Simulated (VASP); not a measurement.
# MgCd3 (Fm-3m) in VASP: notebook, part 2 of 2

VASP 6.6.1. The steps go on from the part before.

## (4) Single point, PBEsol

This run uses another cell than the first one, of 22.19 Å³/atom, 1.076 times its volume.

Contents of INCAR:

```
SYSTEM = MgCd3
PREC = Accurate
ENCUT = 520
EDIFF = 1E-7
ISMEAR = 1
SIGMA = 0.05
LREAL = .False.
LASPH = .True.
NELM = 60
ALGO = Normal
ISIF = 2
LWAVE = .False.
LCHARG = .False.
GGA = PS
NBANDS = 27
```

Contents of KPOINTS:

```
Automatic mesh
0
Gamma
  6 6 6
  0 0 0
```

Contents of POSCAR:

```
MgCd3
1.0
    0.0000000000      3.5403300000      3.5403300000
    3.5403300000      0.0000000000      3.5403300000
    3.5403300000      3.5403300000      0.0000000000
Mg Cd
1 3
Direct
    0.5000000000      0.5000000000      0.5000000000
    0.0000000000      0.0000000000      0.0000000000
    0.2500000000      0.2500000000      0.2500000000
    0.7500000000      0.7500000000      0.7500000000
```

Potentials or basis: VASP PAW PBE potentials, release 64 (Mg, Cd).

Started as:

```bash
> cat potpaw_PBE.64/Mg/POTCAR potpaw_PBE.64/Cd/POTCAR > POTCAR
> mpirun -np 1 vasp_std > vasp.out
```

OUTCAR:

```text
SYSTEM = MgCd3
   PREC = Accurate
   ENCUT = 520
   EDIFF = 1E-7
   ISMEAR = 1
   LREAL = .False.
   LASPH = .True.
   NELM = 60
   ISIF = 2
   GGA = PS

 ion  position               nearest neighbor table
   1  0.500  0.500  0.500-   3 3.07   3 3.07   3 3.07   3 3.07   4 3.07   4 3.07   4 3.07   4 3.07
                             2 3.54   2 3.54   2 3.54   2 3.54   2 3.54   2 3.54
   2  0.000  0.000  0.000-   4 3.07   4 3.07   4 3.07   3 3.07   4 3.07   3 3.07   3 3.07   3 3.07
                             1 3.54   1 3.54   1 3.54   1 3.54   1 3.54   1 3.54
   3  0.250  0.250  0.250-   2 3.07   2 3.07   2 3.07   1 3.07   2 3.07   1 3.07   1 3.07   1 3.07
                             4 3.54   4 3.54   4 3.54   4 3.54   4 3.54   4 3.54
   4  0.750  0.750  0.750-   1 3.07   1 3.07   1 3.07   1 3.07   2 3.07   2 3.07   2 3.07   2 3.07
                             3 3.54   3 3.54   3 3.54   3 3.54   3 3.54   3 3.54

  LATTYP: Found a face centered cubic cell.
 ALAT       =     7.0806600000

  Lattice vectors:

 A1 = (   0.0000000000,   3.5403300000,   3.5403300000)
 A2 = (   3.5403300000,   0.0000000000,   3.5403300000)
 A3 = (   3.5403300000,   3.5403300000,   0.0000000000)

Analysis of symmetry for initial positions (statically):
=====================================================================
 Subroutine PRICEL returns:
 Original cell was already a primitive cell.

 Routine SETGRP: Setting up the symmetry group for a
 face centered cubic supercell.

 Subroutine GETGRP returns: Found 48 space group operations
 (whereof 48 operations were pure point group operations)
 out of a pool of 48 trial point group operations.

The static configuration has the point symmetry O_h .

Analysis of symmetry for dynamics (positions and initial velocities):
=====================================================================
 Subroutine PRICEL returns:
 Original cell was already a primitive cell.

 Routine SETGRP: Setting up the symmetry group for a
 face centered cubic supercell.

 Subroutine GETGRP returns: Found 48 space group operations
 (whereof 48 operations were pure point group operations)
 out of a pool of 48 trial point group operations.

The dynamic configuration has the point symmetry O_h .

 Subroutine INISYM returns: Found 48 space group operations
 (whereof 48 operations are pure point group operations),
 and found     1 'primitive' translations

----------------------------------------------------------------------------------------

                                     Primitive cell

  volume of cell :      88.7485

  direct lattice vectors                    reciprocal lattice vectors
     0.000000000  3.540330000  3.540330000    -0.141229772  0.141229772  0.141229772
     3.540330000  0.000000000  3.540330000     0.141229772 -0.141229772  0.141229772
     3.540330000  3.540330000  0.000000000     0.141229772  0.141229772 -0.141229772

  length of vectors
     5.006782701  5.006782701  5.006782701     0.244617141  0.244617141  0.244617141

  position of ions in fractional coordinates (direct lattice)
     0.500000000  0.500000000  0.500000000
     0.000000000  0.000000000  0.000000000
     0.250000000  0.250000000  0.250000000
     0.750000000  0.750000000  0.750000000

  ion indices of the primitive-cell ions
   primitive index   ion index
                 1           1
                 2           2
                 3           3
                 4           4

[... 28 lines left out ...]
  0.000000  0.000000  0.000000      1.000000
  0.166667  0.000000  0.000000      8.000000
  0.333333  0.000000  0.000000      8.000000
  0.500000  0.000000  0.000000      4.000000
  0.166667  0.166667  0.000000      6.000000
  0.333333  0.166667  0.000000     24.000000
[... 8 lines left out ...]
 -0.333333  0.333333  0.166667     24.000000
 -0.333333  0.500000  0.166667     12.000000
   k-points           NKPTS =     16   k-points in BZ     NKDIM =     16   number of bands    NBANDS=     27
   number of dos      NEDOS =    301   number of ions     NIONS =      4
   total plane-waves  NPLWV =  64000
   dimension x,y,z NGX =    40 NGY =   40 NGZ =   40
   dimension x,y,z NGXF=    80 NGYF=   80 NGZF=   80
   ions per type =               1   3
   NGX,Y,Z   is equivalent  to a cutoff of  13.28, 13.28, 13.28 a.u.
   NGXF,Y,Z  is equivalent  to a cutoff of  26.56, 26.56, 26.56 a.u.
 SYSTEM =  MgCd3
   PREC   = accura    normal or accurate (medium, high low for compatibility)
   ISTART =      0    job   : 0-new  1-cont  2-samecut
   ICHARG =      2    charge: 1-file 2-atom 10-const
   ISPIN  =      1    spin polarized calculation?
   LNONCOLLINEAR =      F non collinear calculations
   LSORBIT =      F    spin-orbit coupling
   LASPH  =      T    aspherical Exc in radial PAW
   ENCUT  =  520.0 eV  38.22 Ry    6.18 a.u.   9.31  9.31  9.31*2*pi/ulx,y,z
   NELM   =     60;   NELMIN=  2; NELMDL= -5     # of ELM steps
   EDIFF  = 0.1E-06   stopping-criterion for ELM
   LREAL  =      F    real-space projection
   EDIFFG = 0.1E-05   stopping-criterion for IOM
   NSW    =      0    number of steps for IOM
   IBRION =     -1    ionic relax: 0-MD 1-quasi-New 2-CG
   NFREE  =      0    steps in history (QN), initial steepest desc. (CG)
   ISIF   =      2    stress and relaxation
   ISYM   =      2    0-nonsym 1-usesym 2-fastsym
   POTIM  = 0.5000    time-step for ionic-motion
   TEBEG  =    0.0;   TEEND  =   0.0 temperature during run
   PSTRESS=    0.0 pullay stress
   NELECT =      38.0000    total number of electrons
   NUPDOWN=      -1.0000    fix difference up-down
   EMIN   =  10.00;   EMAX   =-10.00  energy-range for DOS
   EFERMI =   0.00;   METHOD = LEGACY
   ISMEAR =     1;   SIGMA  =   0.05  broadening in eV -4-tet -1-fermi 0-gaus
   EFERMI_NEDOS =   21; number of points for ismear=-14 and -15
   IALGO  =     38    algorithm
   IMIX   =      4    mixing-type and parameters
     AMIX     =   0.40;   BMIX     =  1.00
     AMIX_MAG =   1.60;   BMIX_MAG =  1.00
  volume/ion in A,a.u.               =      22.19       149.73
  Fermi-wavevector in a.u.,A,eV,Ry     =   1.233907  2.331745 20.715217  1.522525
  Thomas-Fermi vector in A             =   2.368618
   LORBIT       =      0    0 simple, 1 ext, 2 COOP (PROOUT), +10 PAW based schemes
   GGA     = PS    functional components
   LHFCALC =     F    Hartree Fock is set to
   AEXX    =    0.0000 exact exchange contribution
   IVDW    =     0    specifies the selected vdW correction
   LEPSILON=     F    determine dielectric tensor
   LRPA    =     F    only Hartree local field effects (RPA)
 non-spin polarized calculation
 Methfessel and Paxton  Order N= 1 SIGMA  =   0.05
  energy-cutoff  :      520.00
  volume of cell :       88.75
 maximum number of plane-waves:      2421
 NGX is ok and might be reduce to    40
   NGX = 19   NGY = 19   NGZ = 19

 number of electron      38.0000002 magnetization

 Free energy of the ion-electron system (eV)
  ---------------------------------------------------
  ext. energy  EPLUGINS =         0.00000000
  ---------------------------------------------------
  free energy    TOTEN  =        -5.36335878 eV

  energy without entropy =       -5.36105752  energy(sigma->0) =       -5.36259169

 E-fermi :   2.6476     XC(G=0): -10.4658

 val. band max:        2.6413528778   @ k =   0.3333   0.1667   0.0000
 cond. band min:       2.7083586973   @ k =   0.3333   0.3333   0.0000
 fundamental gap:      0.0670058195
 Fermi energy:         2.6476159775

 k-point     1 :       0.0000    0.0000    0.0000
  band No.  band energies     occupation
      1      -6.6826      2.00000
      2      -6.6826      2.00000
      3      -6.4381      2.00000
      4      -6.4381      2.00000
      5      -6.4381      2.00000
      6      -6.4001      2.00000
[... 469 lines left out ...]
     26      11.3099      0.00000
     27      11.3511      0.00000

------------------------ aborting loop because EDIFF is reached ----------------------------------------

  FORCE on cell =-STRESS in cart. coord.  units (eV):
  Direction    XX          YY          ZZ          XY          YZ          ZX
  --------------------------------------------------------------------------------------
  -------------------------------------------------------------------------------------
  Total       -1.3889471     -1.3889471     -1.3889471      0.0000000     -0.0000000      0.0000000
  in kB      -25.0746595    -25.0746595    -25.0746595      0.0000000     -0.0000000      0.0000000
  external PRESSURE =     -25.0746595 kB  Pullay stress =       0.0000000 kB

 VOLUME and BASIS-vectors are now :
 -----------------------------------------------------------------------------
  energy-cutoff  :      520.00
  volume of cell :       88.75
      direct lattice vectors                 reciprocal lattice vectors
     0.000000000  3.540330000  3.540330000    -0.141229772  0.141229772  0.141229772
     3.540330000  0.000000000  3.540330000     0.141229772 -0.141229772  0.141229772
     3.540330000  3.540330000  0.000000000     0.141229772  0.141229772 -0.141229772

 POSITION                                       TOTAL-FORCE (eV/Angst)
 -----------------------------------------------------------------------------------
      3.54033      3.54033      3.54033         0.000000      0.000000      0.000000
      0.00000      0.00000      0.00000         0.000000      0.000000      0.000000
      1.77016      1.77016      1.77016        -0.000000     -0.000000     -0.000000
      5.31049      5.31049      5.31049         0.000000      0.000000      0.000000
 -----------------------------------------------------------------------------------
    total drift:                               -0.000000     -0.000000      0.000000

  FREE ENERGIE OF THE ION-ELECTRON SYSTEM (eV)
  ---------------------------------------------------
  free  energy   TOTEN  =        -5.3633587755 eV

  energy  without entropy=       -5.3610575228  energy(sigma->0) =       -5.36259169
```

Wall time 27 s (1 thread of Intel Xeon Platinum 8488C (Sapphire Rapids), shared host); peak memory 0.24 GiB.

Results:

```yaml
Free_energy: -5.3634 eV
Pressure: -2.5 GPa
Band_gap_on_the_k_mesh: zero (band 19 reaches 4.19 eV, above the bottom of band 20 at 1.19 eV)
```

Levels at points of the mesh, in eV from the Fermi level:
```
           k point  band 15  band 16  band 17  band 18  band 19  band 20  band 21  band 22  band 23  band 24
(0.00, 0.00, 0.00)    -8.39    -8.37     1.07     1.54     1.54     1.54     1.90     2.40     2.40     2.40
(0.50, 0.00, 0.00)    -8.32    -5.81    -5.64     0.65     0.65     0.83     1.25     1.33     1.33     6.83
(0.50, 0.50, 0.00)    -8.27    -4.98    -4.84    -1.95    -1.95    -1.46    -0.21     6.85     6.85     7.79
```

Caveat: the PAW data sets were made with another functional, which shifts forces and pressure a little.

## (5) Single point, PBEsol

This run uses another cell than the first one, of 22.19 Å³/atom, 1.076 times its volume.

Contents of INCAR:

```
ALGO     = Normal         # electronic algorithm
EDIFF    = 1E-6           # SCF threshold, eV
ENCUT    = 520            # plane-wave cutoff, eV
GGA      = PS             # functional
ISIF     = 2              # what is computed and relaxed
ISMEAR   = 1              # smearing method
LASPH    = True           # aspherical terms in the spheres
LCHARG   = False          # write CHGCAR
LREAL    = False          # projectors in reciprocal space
LWAVE    = False          # write WAVECAR
NBANDS   = 27             # bands
NELM     = 80             # most SCF steps
PREC     = Accurate       # precision mode
SIGMA    = 0.05           # smearing width, eV
```

Contents of KPOINTS:

```
k-points
0
Gamma
  6 6 6
```

POSCAR is that of step 4.

Started as:

```bash
> cat potpaw_PBE.64/Mg/POTCAR potpaw_PBE.64/Cd/POTCAR > POTCAR
> mpirun -np 1 vasp_std > vasp.out
```

Wall time 25 s (1 thread of Intel Xeon Platinum 8488C (Sapphire Rapids), shared host); peak memory 0.24 GiB.

It converged, with:

- Free energy: -5.3634 eV
- Pressure: -2.5 GPa
- Band gap on the k mesh: zero (band 19 reaches 4.19 eV, above the bottom of band 20 at 1.19 eV)

Levels at points of the mesh, in eV from the Fermi level:
```
           k point  band 17  band 18  band 19  band 20  band 21  band 22
(0.00, 0.00, 0.00)     1.07     1.54     1.54     1.54     1.90     2.40
(0.50, 0.00, 0.00)    -5.64     0.65     0.65     0.83     1.25     1.33
(0.50, 0.50, 0.00)    -4.84    -1.95    -1.95    -1.46    -0.21     6.85
```

Caveat: the PAW data sets were made with another functional, which shifts forces and pressure a little.
